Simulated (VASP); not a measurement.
# TbFeSi (P4/nmm) in VASP: reference runs

Aim: a first look at TbFeSi with PBE, on the cell as given.

Everything below comes from runs of VASP 6.6.1. Logs are shortened: lines on timing, memory, paths and dates and some standing lists are left out, and cuts for length are marked.

### 1 The crystal as given

It takes space group P4/nmm (No. 129, tetragonal). Conventional cell: a = 4.046 Å, b = 4.046 Å, c = 6.442 Å, α = 90.00°, β = 90.00°, γ = 90.00°. Tb (site symmetry 4mm) has 4 Fe at 2.85 Å and 5 Si at 2.99 to 3.15 Å as nearest neighbours. Fe (site symmetry -4m2) has 4 Si at 2.32 Å as nearest neighbours. Around Si (site symmetry 4mm) lie 4 Fe at 2.32 Å.

The cell comes from a database or a generator and needn't be the stable form of this composition.

### 2 Single point, PBE, collinear spin, ferromagnetic start

Contents of INCAR:

```
SYSTEM = TbFeSi
PREC     = Accurate       ! precision mode
ENCUT    = 520            ! plane-wave cutoff, eV
EDIFF    = 1E-7           ! SCF threshold, eV
ISMEAR   = -1             ! smearing method
SIGMA    = 0.05           ! smearing width, eV
LREAL    = .FALSE.        ! projectors in reciprocal space
LASPH    = .TRUE.         ! aspherical terms in the spheres
NELM     = 150            ! most SCF steps
ALGO     = Normal         ! electronic algorithm
ISIF     = 2              ! what is computed and relaxed
LWAVE    = .FALSE.        ! write WAVECAR
LCHARG   = .FALSE.        ! write CHGCAR
ISPIN    = 2              ! spin polarisation
MAGMOM   = 6 6 3 3 0 0    ! initial moments
LORBIT   = 11             ! projections on sites
LMAXMIX  = 6              ! l up to which the mixer works
GGA      = PE             ! functional
NBANDS   = 44             ! bands
```

Contents of KPOINTS:

```
Automatic mesh
0
G
  7 7 4
  0 0 0
```

Contents of POSCAR:

```
TbFeSi
1.0
    4.0457813900      0.0000000000      0.0000000000
    0.0000000000      4.0457813900      0.0000000000
    0.0000000000      0.0000000000      6.4418409100
Tb Fe Si
2 2 2
Direct
    0.5000000000      0.0000000000      0.6877708800
    0.0000000000      0.5000000000      0.3122291200
    0.5000000000      0.5000000000      0.0000000000
    0.0000000000      0.0000000000      0.0000000000
    0.5000000000      0.0000000000      0.1766830200
    0.0000000000      0.5000000000      0.8233169800
```

Potentials or basis: VASP PAW PBE potentials, release 64 (Tb, Fe, Si).

Run with:

```bash
$ cat potpaw_PBE.64/Tb/POTCAR potpaw_PBE.64/Fe/POTCAR potpaw_PBE.64/Si/POTCAR > POTCAR
$ mpirun -np 1 vasp_std > vasp.out
```

OUTCAR:

```text
SYSTEM = TbFeSi
   PREC = Accurate
   ENCUT = 520
   EDIFF = 1E-7
   ISMEAR = -1
   LREAL = .FALSE.
   LASPH = .TRUE.
   NELM = 150
   ISIF = 2
   ISPIN = 2
   LORBIT = 11
   GGA = PE

 ion  position               nearest neighbor table
   1  0.500  0.000  0.688-   3 2.85   4 2.85   3 2.85   4 2.85   6 2.99   6 2.99   6 2.99   6 2.99
                             5 3.15   5 3.29
   2  0.000  0.500  0.312-   3 2.85   4 2.85   4 2.85   3 2.85   5 2.99   5 2.99   5 2.99   5 2.99
                             6 3.15   6 3.29
   3  0.500  0.500  0.000-   5 2.32   6 2.32   5 2.32   6 2.32   1 2.85   1 2.85   2 2.85   2 2.85
                             4 2.86   4 2.86   4 2.86   4 2.86
   4  0.000  0.000  0.000-   5 2.32   6 2.32   6 2.32   5 2.32   2 2.85   1 2.85   1 2.85   2 2.85
                             3 2.86   3 2.86   3 2.86   3 2.86
   5  0.500  0.000  0.177-   3 2.32   4 2.32   3 2.32   4 2.32   2 2.99   2 2.99   2 2.99   2 2.99
                             1 3.15   1 3.29
   6  0.000  0.500  0.823-   3 2.32   4 2.32   4 2.32   3 2.32   1 2.99   1 2.99   1 2.99   1 2.99
                             2 3.15   2 3.29

  LATTYP: Found a simple tetragonal cell.
 ALAT       =     4.0457813900
 C/A-ratio  =     1.5922365271

  Lattice vectors:

 A1 = (   4.0457813900,   0.0000000000,   0.0000000000)
 A2 = (   0.0000000000,   4.0457813900,   0.0000000000)
 A3 = (   0.0000000000,   0.0000000000,   6.4418409100)

Analysis of symmetry for initial positions (statically):
=====================================================================
 Subroutine PRICEL returns:
 Original cell was already a primitive cell.

 Routine SETGRP: Setting up the symmetry group for a
 simple tetragonal supercell.

 Subroutine GETGRP returns: Found 16 space group operations
 (whereof  8 operations were pure point group operations)
 out of a pool of 16 trial point group operations.

The static configuration has the point symmetry D_2d.
 The point group associated with its full space group is D_4h.

Analysis of symmetry for dynamics (positions and initial velocities):
=====================================================================
 Subroutine PRICEL returns:
 Original cell was already a primitive cell.

 Routine SETGRP: Setting up the symmetry group for a
 simple tetragonal supercell.

 Subroutine GETGRP returns: Found 16 space group operations
 (whereof  8 operations were pure point group operations)
 out of a pool of 16 trial point group operations.

The dynamic configuration has the point symmetry D_2d.
 The point group associated with its full space group is D_4h.

Analysis of structural, dynamic, and magnetic symmetry:
[... 164 lines left out ...]
  ---------------------------------------------------
  free energy    TOTEN  =       -50.22906230 eV

  energy without entropy =      -50.13118638  energy(sigma->0) =      -50.18012434

 E-fermi :   5.5159     XC(G=0): -11.3530

 val. band max:        5.5149320922   @ k =   0.4286   0.1429   0.5000
 cond. band min:       5.5248290842   @ k =   0.2857   0.2857   0.5000
 fundamental gap:      0.0098969919
 Fermi energy:         5.5158984214

 spin component 1

 k-point     1 :       0.0000    0.0000    0.0000
  band No.  band energies     occupation
      1     -40.3565      1.00000
      2     -40.3340      1.00000
      3     -17.0834      1.00000
      4     -16.9342      1.00000
      5     -16.9342      1.00000
      6     -16.8894      1.00000
[... 1093 lines left out ...]
     42       7.5244      0.00000
     43       9.2968      0.00000

 [... further k-points ...]

 spin component 2

 k-point     1 :       0.0000    0.0000    0.0000
  band No.  band energies     occupation
      1     -37.7412      1.00000
      2     -37.7132      1.00000
      3     -15.2657      1.00000
      4     -15.0894      1.00000
      5     -15.0894      1.00000
      6     -15.0245      1.00000
[... 1093 lines left out ...]
     42       8.0408      0.00000
     43       9.8185      0.00000

 [... further k-points ...]

 [bands above 43 left out]

------------------------ aborting loop because EDIFF is reached ----------------------------------------

  FORCE on cell =-STRESS in cart. coord.  units (eV):
  Direction    XX          YY          ZZ          XY          YZ          ZX
  --------------------------------------------------------------------------------------
  -------------------------------------------------------------------------------------
  Total        0.4070110      0.4070110      1.8128684      0.0000000      0.0000000      0.0000000
  in kB        6.1844614      6.1844614     27.5462219      0.0000000      0.0000000      0.0000000
  external PRESSURE =      13.3050483 kB  Pullay stress =       0.0000000 kB

 VOLUME and BASIS-vectors are now :
 -----------------------------------------------------------------------------
  energy-cutoff  :      520.00
  volume of cell :      105.44
      direct lattice vectors                 reciprocal lattice vectors
     4.045781390  0.000000000  0.000000000     0.247171042  0.000000000  0.000000000
     0.000000000  4.045781390  0.000000000     0.000000000  0.247171042  0.000000000
     0.000000000  0.000000000  6.441840910     0.000000000  0.000000000  0.155235128

 POSITION                                       TOTAL-FORCE (eV/Angst)
 -----------------------------------------------------------------------------------
      2.02289      0.00000      4.43051         0.000000     -0.000000     -0.327085
      0.00000      2.02289      2.01133         0.000000     -0.000000      0.327085
      2.02289      2.02289      0.00000         0.000000      0.000000     -0.000000
      0.00000      0.00000      0.00000         0.000000     -0.000000     -0.000000
      2.02289      0.00000      1.13816         0.000000      0.000000      0.352788
      0.00000      2.02289      5.30368         0.000000     -0.000000     -0.352788
 -----------------------------------------------------------------------------------
    total drift:                                0.000000      0.000000     -0.000000

  FREE ENERGIE OF THE ION-ELECTRON SYSTEM (eV)
  ---------------------------------------------------
  free  energy   TOTEN  =       -50.2290622955 eV

  energy  without entropy=      -50.1311863765  energy(sigma->0) =      -50.18012434

 total charge

# of ion       s       p       d       f       tot
--------------------------------------------------
    1        2.054   5.642   0.580   8.041  16.318
    2        2.054   5.642   0.580   8.041  16.318
    3        0.471   0.556   6.490   0.000   7.517
    4        0.471   0.556   6.490   0.000   7.517
    5        0.759   0.941   0.000   0.000   1.700
    6        0.759   0.941   0.000   0.000   1.700
--------------------------------------------------
tot          6.568  14.278  14.142  16.083  51.071

 magnetization (x)

# of ion       s       p       d       f       tot
--------------------------------------------------
    1       -0.001  -0.049   0.072   5.777   5.798
    2       -0.001  -0.049   0.072   5.777   5.798
    3       -0.001  -0.000   0.214   0.000   0.213
    4       -0.001  -0.000   0.214   0.000   0.213
    5       -0.006  -0.011   0.000   0.000  -0.018
    6       -0.006  -0.011   0.000   0.000  -0.018
--------------------------------------------------
tot         -0.018  -0.122   0.572  11.554  11.987
```

stdout:

```text
POSCAR found type information on POSCAR TbFeSi
 POSCAR found :  3 types and       6 ions
 scaLAPACK will be used
 LDA part: xc-table for (Slater+PW92), standard interpolation
 POSCAR, INCAR and KPOINTS ok, starting setup
 FFT: planning ... GRIDC
 FFT: planning ... GRID_SOFT
 FFT: planning ... GRID
 WAVECAR not read
 entering main loop
```

It took 15 min on 1 thread of Intel Xeon Platinum 8559C (Emerald Rapids), shared host; peak memory 0.39 GiB.

What came out:

| Property | Result |
| --- | --- |
| Free energy | -50.2291 eV |
| Pressure | 1.3 GPa |
| Largest force | 0.353 eV/Å |
| Band gap on the k mesh | none (metal or under the smearing width) |
| Net moment | 12.42 μB per cell |
| Site moments | Tb +5.80; Fe +0.21; Si -0.02 μB |
| Valence electrons inside the program's atomic spheres | Tb 16.32; Fe 7.52; Si 1.70 |

Forces on the atoms (eV/Å):
```
Tb   0.000  0.000 -0.327
Tb   0.000  0.000  0.327
Fe   0.000  0.000  0.000
Fe   0.000  0.000  0.000
Si   0.000  0.000  0.353
Si   0.000  0.000 -0.353
```

Stress tensor (GPa, compression positive):
```
0.62 0.00 0.00
0.00 0.62 0.00
0.00 0.00 2.75
```

Caveat: the magnetic or orbital state may not be the lowest; spin-orbit coupling is left out, which moves the levels of the heavy elements; without U or exact exchange the f levels are misplaced, which can shift volumes. The state reached can hang on the start; a lower one may exist.
